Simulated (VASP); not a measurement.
# MgPd (Pm-3m) in VASP: notebook

MgPd is run at these levels: r2SCAN; tasks: electric field gradients.

Program: VASP 6.6.1. These are calculated values, not measurements. Logs are shortened: lines on timing, memory, paths and dates and some standing lists are left out, and cuts for length are marked.

## 1. The cell of the first run

Symmetry: Pm-3m, No. 221, cubic system. The conventional cell has a = 2.422 Å, b = 2.422 Å, c = 2.422 Å, α = 90.00°, β = 90.00°, γ = 90.00°. Mg (site symmetry m-3m) has 8 Pd at 2.10 Å and 6 Mg at 2.42 Å within 2.8 Å. Pd (site symmetry m-3m) has 8 Mg at 2.10 Å and 6 Pd at 2.42 Å within 2.8 Å.

## 2. Electric field gradients, r2SCAN (7.10 Å³/atom)

Input file POSCAR:

```
MgPd
1.0
    2.4215378064      0.0000000000      0.0000000000
    0.0000000000      2.4215378064      0.0000000000
    0.0000000000      0.0000000000      2.4215378064
Mg Pd
1 1
Direct
    0.0000000000      0.0000000000      0.0000000000
    0.5000000000      0.5000000000      0.5000000000
```

Input file INCAR.step1:

```
ALGO = Normal
EDIFF = 1E-4
ENCUT = 520
GGA = PE
ISMEAR = -1
LASPH = T
LCHARG = F
LREAL = F
LWAVE = T
NBANDS = 13
NELM = 60
PREC = Accurate
SIGMA = 0.05
```

Input file INCAR.step2:

```
ALGO = Normal
EDIFF = 1E-8
ENCUT = 520
ISIF = 2
ISMEAR = -1
ISTART = 1
LASPH = T
LCHARG = F
LEFG = T
LMIXTAU = T
LREAL = F
LWAVE = F
METAGGA = R2SCAN
NBANDS = 13
NELM = 60
PREC = Accurate
SIGMA = 0.05
```

Input file KPOINTS:

```
k-points
0
Gamma
  11 11 11
```

Potentials or basis: VASP PAW PBE potentials, release 64 (Mg, Pd).

Run with:

```sh
$ cat potpaw_PBE.64/Mg/POTCAR potpaw_PBE.64/Pd/POTCAR > POTCAR
$ cp INCAR.step1 INCAR
$ mpirun -np 1 vasp_std > vasp.out
$ cp INCAR.step2 INCAR
$ mpirun -np 1 vasp_std > vasp.out
```

OUTCAR:

```text
EDIFF = 1E-8
   ENCUT = 520
   ISIF = 2
   ISMEAR = -1
   ISTART = 1
   LASPH = T
   LREAL = F
   METAGGA = R2SCAN
   NELM = 60
   PREC = Accurate

 ion  position               nearest neighbor table
   1  0.000  0.000  0.000-   2 2.10   2 2.10   2 2.10   2 2.10   2 2.10   2 2.10   2 2.10   2 2.10

   2  0.500  0.500  0.500-   1 2.10   1 2.10   1 2.10   1 2.10   1 2.10   1 2.10   1 2.10   1 2.10

  LATTYP: Found a simple cubic cell.
 ALAT       =     2.4215378064

  Lattice vectors:

 A1 = (   2.4215378064,   0.0000000000,   0.0000000000)
 A2 = (   0.0000000000,   2.4215378064,   0.0000000000)
 A3 = (   0.0000000000,   0.0000000000,   2.4215378064)

Analysis of symmetry for initial positions (statically):
=====================================================================
 Subroutine PRICEL returns:
 Original cell was already a primitive cell.

 Routine SETGRP: Setting up the symmetry group for a
 simple cubic supercell.

 Subroutine GETGRP returns: Found 48 space group operations
 (whereof 48 operations were pure point group operations)
 out of a pool of 48 trial point group operations.

The static configuration has the point symmetry O_h .

Analysis of symmetry for dynamics (positions and initial velocities):
=====================================================================
 Subroutine PRICEL returns:
 Original cell was already a primitive cell.

 Routine SETGRP: Setting up the symmetry group for a
 simple cubic supercell.

 Subroutine GETGRP returns: Found 48 space group operations
 (whereof 48 operations were pure point group operations)
 out of a pool of 48 trial point group operations.

The dynamic configuration has the point symmetry O_h .

 Subroutine INISYM returns: Found 48 space group operations
 (whereof 48 operations are pure point group operations),
 and found     1 'primitive' translations

----------------------------------------------------------------------------------------

                                     Primitive cell

  volume of cell :      14.1995

  direct lattice vectors                    reciprocal lattice vectors
     2.421537806  0.000000000  0.000000000     0.412960722  0.000000000  0.000000000
     0.000000000  2.421537806  0.000000000     0.000000000  0.412960722  0.000000000
     0.000000000  0.000000000  2.421537806     0.000000000  0.000000000  0.412960722

  length of vectors
     2.421537806  2.421537806  2.421537806     0.412960722  0.412960722  0.412960722

  position of ions in fractional coordinates (direct lattice)
     0.000000000  0.000000000  0.000000000
     0.500000000  0.500000000  0.500000000

  ion indices of the primitive-cell ions
   primitive index   ion index
                 1           1
                 2           2

----------------------------------------------------------------------------------------

 KPOINTS: k-points

Automatic generation of k-mesh.
 Grid dimensions read from file:
 generate k-points for:   11   11   11

 Generating k-lattice:

  Cartesian coordinates                     Fractional coordinates (reciprocal lattice)
     0.037541884  0.000000000  0.000000000     0.090909091  0.000000000  0.000000000
     0.000000000  0.037541884  0.000000000     0.000000000  0.090909091  0.000000000
     0.000000000  0.000000000  0.037541884     0.000000000  0.000000000  0.090909091

  Length of vectors
     0.037541884  0.037541884  0.037541884

  Shift w.r.t. Gamma in fractional coordinates (k-lattice)
     0.000000000  0.000000000  0.000000000

 Subroutine IBZKPT returns following result:
 ===========================================

 Found     56 irreducible k-points:

 Following reciprocal coordinates:
            Coordinates               Weight
  0.000000  0.000000  0.000000      1.000000
  0.090909  0.000000  0.000000      6.000000
  0.181818  0.000000  0.000000      6.000000
  0.272727  0.000000  0.000000      6.000000
  0.363636  0.000000  0.000000      6.000000
  0.454545  0.000000  0.000000      6.000000
[... 16 lines left out ...]
  0.181818  0.090909  0.090909     24.000000
  0.272727  0.090909  0.090909     24.000000
 [... further k-points ...]
   k-points           NKPTS =     56   k-points in BZ     NKDIM =     56   number of bands    NBANDS=     13
   number of dos      NEDOS =    301   number of ions     NIONS =      2
   total plane-waves  NPLWV =   5832
   dimension x,y,z NGX =    18 NGY =   18 NGZ =   18
   dimension x,y,z NGXF=    36 NGYF=   36 NGZF=   36
   ions per type =               1   1
   NGX,Y,Z   is equivalent  to a cutoff of  12.36, 12.36, 12.36 a.u.
   NGXF,Y,Z  is equivalent  to a cutoff of  24.72, 24.72, 24.72 a.u.
 SYSTEM =  unknown system
   PREC   = accura    normal or accurate (medium, high low for compatibility)
   ISTART =      1    job   : 0-new  1-cont  2-samecut
   ICHARG =      0    charge: 1-file 2-atom 10-const
   ISPIN  =      1    spin polarized calculation?
   LNONCOLLINEAR =      F non collinear calculations
   LSORBIT =      F    spin-orbit coupling
   LASPH  =      T    aspherical Exc in radial PAW
   ENCUT  =  520.0 eV  38.22 Ry    6.18 a.u.   4.50  4.50  4.50*2*pi/ulx,y,z
   NELM   =     60;   NELMIN=  2; NELMDL=  0     # of ELM steps
   EDIFF  = 0.1E-07   stopping-criterion for ELM
   LREAL  =      F    real-space projection
   EDIFFG = 0.1E-06   stopping-criterion for IOM
   NSW    =      0    number of steps for IOM
   IBRION =     -1    ionic relax: 0-MD 1-quasi-New 2-CG
   NFREE  =      0    steps in history (QN), initial steepest desc. (CG)
   ISIF   =      2    stress and relaxation
   ISYM   =      2    0-nonsym 1-usesym 2-fastsym
   POTIM  = 0.5000    time-step for ionic-motion
   TEBEG  =    0.0;   TEEND  =   0.0 temperature during run
   PSTRESS=    0.0 pullay stress
   NELECT =      12.0000    total number of electrons
   NUPDOWN=      -1.0000    fix difference up-down
   EMIN   =  10.00;   EMAX   =-10.00  energy-range for DOS
   EFERMI =   0.00;   METHOD = LEGACY
   ISMEAR =    -1;   SIGMA  =   0.05  broadening in eV -4-tet -1-fermi 0-gaus
   EFERMI_NEDOS =   21; number of points for ismear=-14 and -15
   IALGO  =     38    algorithm
   IMIX   =      4    mixing-type and parameters
     AMIX     =   0.40;   BMIX     =  1.00
     AMIX_MAG =   1.60;   BMIX_MAG =  1.00
  volume/ion in A,a.u.               =       7.10        47.91
  Fermi-wavevector in a.u.,A,eV,Ry     =   1.547785  2.924890 32.594643  2.395639
  Thomas-Fermi vector in A             =   2.652829
   LORBIT       =      0    0 simple, 1 ext, 2 COOP (PROOUT), +10 PAW based schemes
   METAGGA = R2SCAN    functional components
   LHFCALC =     F    Hartree Fock is set to
   AEXX    =    0.0000 exact exchange contribution
   IVDW    =     0    specifies the selected vdW correction
   LEPSILON=     F    determine dielectric tensor
   LRPA    =     F    only Hartree local field effects (RPA)
 non-spin polarized calculation
  energy-cutoff  :      520.00
  volume of cell :       14.20
 maximum number of plane-waves:       393
 NGX is ok and might be reduce to    18
   NGX =  9   NGY =  9   NGZ =  9

 number of electron      11.9999994 magnetization

 Free energy of the ion-electron system (eV)
  ---------------------------------------------------
  ext. energy  EPLUGINS =         0.00000000
  ---------------------------------------------------
  free energy    TOTEN  =       -15.33398122 eV

  energy without entropy =      -15.33064241  energy(sigma->0) =      -15.33231181

 E-fermi :  22.0612     XC(G=0): -17.1723

 val. band max:       21.7879654007   @ k =   0.4545   0.3636   0.0000
 cond. band min:      22.0716513829   @ k =   0.4545   0.3636   0.3636
 fundamental gap:      0.2836859821
 Fermi energy:        22.0611563908

 k-point     1 :       0.0000    0.0000    0.0000
  band No.  band energies     occupation
      1       6.7825      2.00000
      2       8.4216      2.00000
      3       8.4216      2.00000
      4      15.7985      2.00000
      5      15.7985      2.00000
      6      15.7985      2.00000
      7      32.7743      0.00000
      8      32.7743      0.00000
      9      32.7743      0.00000
     10      34.8135      0.00000
     11      34.8135      0.00000
     12      39.9905      0.00000
     13      44.6354      0.00000
[... 354 lines left out ...]
  band No.  band energies     occupation
      1       8.9487      2.00000
      2       9.5421      2.00000
      3      11.2421      2.00000
      4      13.9016      2.00000
      5      14.2729      2.00000
      6      15.4947      2.00000
      7      26.5690      0.00000
      8      30.0371      0.00000
      9      33.6428      0.00000
     10      34.7042      0.00000
     11      40.0101      0.00000
     12      40.9426      0.00000
     13      44.4088      0.00000

 [... further k-points ...]

------------------------ aborting loop because EDIFF is reached ----------------------------------------

  FORCE on cell =-STRESS in cart. coord.  units (eV):
  Direction    XX          YY          ZZ          XY          YZ          ZX
  --------------------------------------------------------------------------------------
  -------------------------------------------------------------------------------------
  Total       45.8220854     45.8220854     45.8220854      0.0000000      0.0000000      0.0000000
  in kB     5170.2515259   5170.2515259   5170.2515259      0.0000000      0.0000000      0.0000000
  external PRESSURE =    5170.2515259 kB  Pullay stress =       0.0000000 kB

 VOLUME and BASIS-vectors are now :
 -----------------------------------------------------------------------------
  energy-cutoff  :      520.00
  volume of cell :       14.20
      direct lattice vectors                 reciprocal lattice vectors
     2.421537806  0.000000000  0.000000000     0.412960722  0.000000000  0.000000000
     0.000000000  2.421537806  0.000000000     0.000000000  0.412960722  0.000000000
     0.000000000  0.000000000  2.421537806     0.000000000  0.000000000  0.412960722

 POSITION                                       TOTAL-FORCE (eV/Angst)
 -----------------------------------------------------------------------------------
      0.00000      0.00000      0.00000         0.000000      0.000000      0.000000
      1.21077      1.21077      1.21077         0.000000      0.000000      0.000000
 -----------------------------------------------------------------------------------
    total drift:                                0.000000     -0.000000      0.000000

  FREE ENERGIE OF THE ION-ELECTRON SYSTEM (eV)
  ---------------------------------------------------
  free  energy   TOTEN  =       -15.3339812172 eV

  energy  without entropy=      -15.3306424104  energy(sigma->0) =      -15.33231181

 Electric field gradients (V/A^2)
---------------------------------------------------------------------
 ion       V_xx      V_yy      V_zz      V_xy      V_xz      V_yz
---------------------------------------------------------------------
   1      -0.000    -0.000     0.000     0.000     0.000    -0.000
   2       0.000     0.000    -0.000    -0.000     0.000    -0.000
---------------------------------------------------------------------

 Electric field gradients after diagonalization (V/A^2)
 (convention: |V_zz| > |V_xx| > |V_yy|)
----------------------------------------------------------------------
 ion       V_xx      V_yy      V_zz     asymmetry (V_yy - V_xx)/ V_zz
----------------------------------------------------------------------
   1       0.000    -0.000    -0.000       1.086
   2      -0.000     0.000     0.000       1.127
----------------------------------------------------------------------

           NMR quadrupolar parameters

 Cq : quadrupolar parameter    Cq=e*Q*V_zz/h
 eta: asymmetry parameters     (V_yy - V_xx)/ V_zz
 Q  : nuclear electric quadrupole moment in mb (millibarn)
----------------------------------------------------------------------
 ion       Cq(MHz)       eta       Q (mb)
----------------------------------------------------------------------
   1      -0.000       1.086       1.000
   2       0.000       1.127       1.000
----------------------------------------------------------------------
```

Wall time 29 s (1 thread of Intel Xeon Platinum 8488C (Sapphire Rapids), shared host); peak memory 0.13 GiB.

What came out:

* Free energy: -15.3340 eV
* Pressure: 517.0 GPa
* Band gap on the k mesh: zero (bands 6 and 7 overlap by 3.45 eV)
* Largest electric field gradient by atom: under 0.05 V/Å² on every atom

Caveat: the cell stands under pressure; the PAW data sets were made with another functional, which shifts forces and pressure a little.

## 3. Electric field gradients, r2SCAN (10.26 Å³/atom)

This run uses another cell than the first one, of 10.26 Å³/atom.

Input file POSCAR:

```
MgPd
1.0
    2.7373155729      0.0000000000      0.0000000000
    0.0000000000      2.7373155729      0.0000000000
    0.0000000000      0.0000000000      2.7373155729
Mg Pd
1 1
Direct
    0.0000000000      0.0000000000      0.0000000000
    0.5000000000      0.5000000000      0.5000000000
```

INCAR.step1: that of step 2 with these lines changed.

```diff
@@ -10,3 +10,3 @@
 NBANDS = 13
-NELM = 60
+NELM = 80
 PREC = Accurate
```

INCAR.step2: that of step 2 with these lines changed.

```diff
@@ -14,3 +14,3 @@
 NBANDS = 13
-NELM = 60
+NELM = 80
 PREC = Accurate
```

KPOINTS is that of step 2.

Potentials or basis: VASP PAW PBE potentials, release 64 (Mg, Pd).

Run with:

```sh
$ cat potpaw_PBE.64/Mg/POTCAR potpaw_PBE.64/Pd/POTCAR > POTCAR
$ cp INCAR.step1 INCAR
$ mpirun -np 1 vasp_std > vasp.out
$ cp INCAR.step2 INCAR
$ mpirun -np 1 vasp_std > vasp.out
```

OUTCAR:

```text
EDIFF = 1E-8
   ENCUT = 520
   ISIF = 2
   ISMEAR = -1
   ISTART = 1
   LASPH = T
   LREAL = F
   METAGGA = R2SCAN
   NELM = 80
   PREC = Accurate

 ion  position               nearest neighbor table
   1  0.000  0.000  0.000-   2 2.37   2 2.37   2 2.37   2 2.37   2 2.37   2 2.37   2 2.37   2 2.37

   2  0.500  0.500  0.500-   1 2.37   1 2.37   1 2.37   1 2.37   1 2.37   1 2.37   1 2.37   1 2.37

  LATTYP: Found a simple cubic cell.
 ALAT       =     2.7373155729

  Lattice vectors:

 A1 = (   2.7373155729,   0.0000000000,   0.0000000000)
[... 597 lines left out ...]
  free  energy   TOTEN  =       -25.8637576527 eV

  energy  without entropy=      -25.8575607526  energy(sigma->0) =      -25.86065920

 Electric field gradients (V/A^2)
---------------------------------------------------------------------
 ion       V_xx      V_yy      V_zz      V_xy      V_xz      V_yz
---------------------------------------------------------------------
   1      -0.000    -0.000     0.000    -0.000    -0.000    -0.000
   2       0.000     0.000     0.000    -0.000    -0.000    -0.000
---------------------------------------------------------------------

 Electric field gradients after diagonalization (V/A^2)
 (convention: |V_zz| > |V_xx| > |V_yy|)
----------------------------------------------------------------------
 ion       V_xx      V_yy      V_zz     asymmetry (V_yy - V_xx)/ V_zz
----------------------------------------------------------------------
   1      -0.000    -0.000     0.000       0.063
   2       0.000     0.000     0.000      -0.043
----------------------------------------------------------------------

           NMR quadrupolar parameters

 Cq : quadrupolar parameter    Cq=e*Q*V_zz/h
 eta: asymmetry parameters     (V_yy - V_xx)/ V_zz
 Q  : nuclear electric quadrupole moment in mb (millibarn)
----------------------------------------------------------------------
 ion       Cq(MHz)       eta       Q (mb)
----------------------------------------------------------------------
   1       0.000       0.063       1.000
   2       0.000      -0.043       1.000
----------------------------------------------------------------------
```

OUTCAR.step1:

```text
EDIFF = 1E-4
   ENCUT = 520
   GGA = PE
   ISMEAR = -1
   LASPH = T
   LREAL = F
[... 603 lines left out ...]
 -----------------------------------------------------------------------------------
      0.00000      0.00000      0.00000         0.000000      0.000000      0.000000
      1.36866      1.36866      1.36866         0.000000      0.000000      0.000000
 -----------------------------------------------------------------------------------
    total drift:                               -0.000000      0.000000     -0.000000

  FREE ENERGIE OF THE ION-ELECTRON SYSTEM (eV)
  ---------------------------------------------------
  free  energy   TOTEN  =        -5.2036190650 eV

  energy  without entropy=       -5.1969822355  energy(sigma->0) =       -5.20030065
```

OSZICAR.step1:

```text
N       E                     dE             d eps       ncg     rms          rms(c)
DAV:   1     0.537976251393E+02    0.53798E+02   -0.62574E+03  1608   0.867E+02
DAV:   2    -0.485857900040E+01   -0.58656E+02   -0.55576E+02  1716   0.188E+02
DAV:   3    -0.579705401237E+01   -0.93848E+00   -0.93745E+00  1806   0.241E+01
DAV:   4    -0.580147731633E+01   -0.44233E-02   -0.44230E-02  1771   0.175E+00
DAV:   5    -0.580153092150E+01   -0.53605E-04   -0.53606E-04  1831   0.194E-01    0.107E+01
DAV:   6    -0.530289192740E+01    0.49864E+00   -0.20420E+00  1776   0.119E+01    0.327E+00
DAV:   7    -0.523461491692E+01    0.68277E-01   -0.46774E-02  1656   0.210E+00    0.212E+00
DAV:   8    -0.520361198373E+01    0.31003E-01   -0.71504E-03  1691   0.647E-01    0.549E-02
DAV:   9    -0.520361906501E+01   -0.70813E-05   -0.17519E-04  1846   0.910E-02
   1 F= -.52036191E+01 E0= -.52003007E+01  d E =-.663683E-02
```

It took 46 s on 1 thread of Intel Xeon Platinum 8488C (Sapphire Rapids), shared host; peak memory 0.13 GiB.

What came out:

* Free energy: -25.8638 eV
* Pressure: 118.2 GPa
* Band gap on the k mesh: zero (bands 6 and 7 overlap by 3.25 eV)
* Largest electric field gradient by atom: under 0.05 V/Å² on every atom

Levels at points of the mesh, in eV from the Fermi level:
| k point | band 3 | band 4 | band 5 | band 6 | band 7 | band 8 | band 9 | band 10 |
| --- | --- | --- | --- | --- | --- | --- | --- | --- |
| (0.00, 0.00, 0.00) | -7.99 | -3.83 | -3.83 | -3.83 | 9.32 | 9.32 | 9.32 | 12.04 |

Caveat: the cell stands under pressure; the PAW data sets were made with another functional, which shifts forces and pressure a little.

(Part 1 of 2 ends here.)

The gap in the log of VASP goes by the Fermi energy; the results here count the filled bands.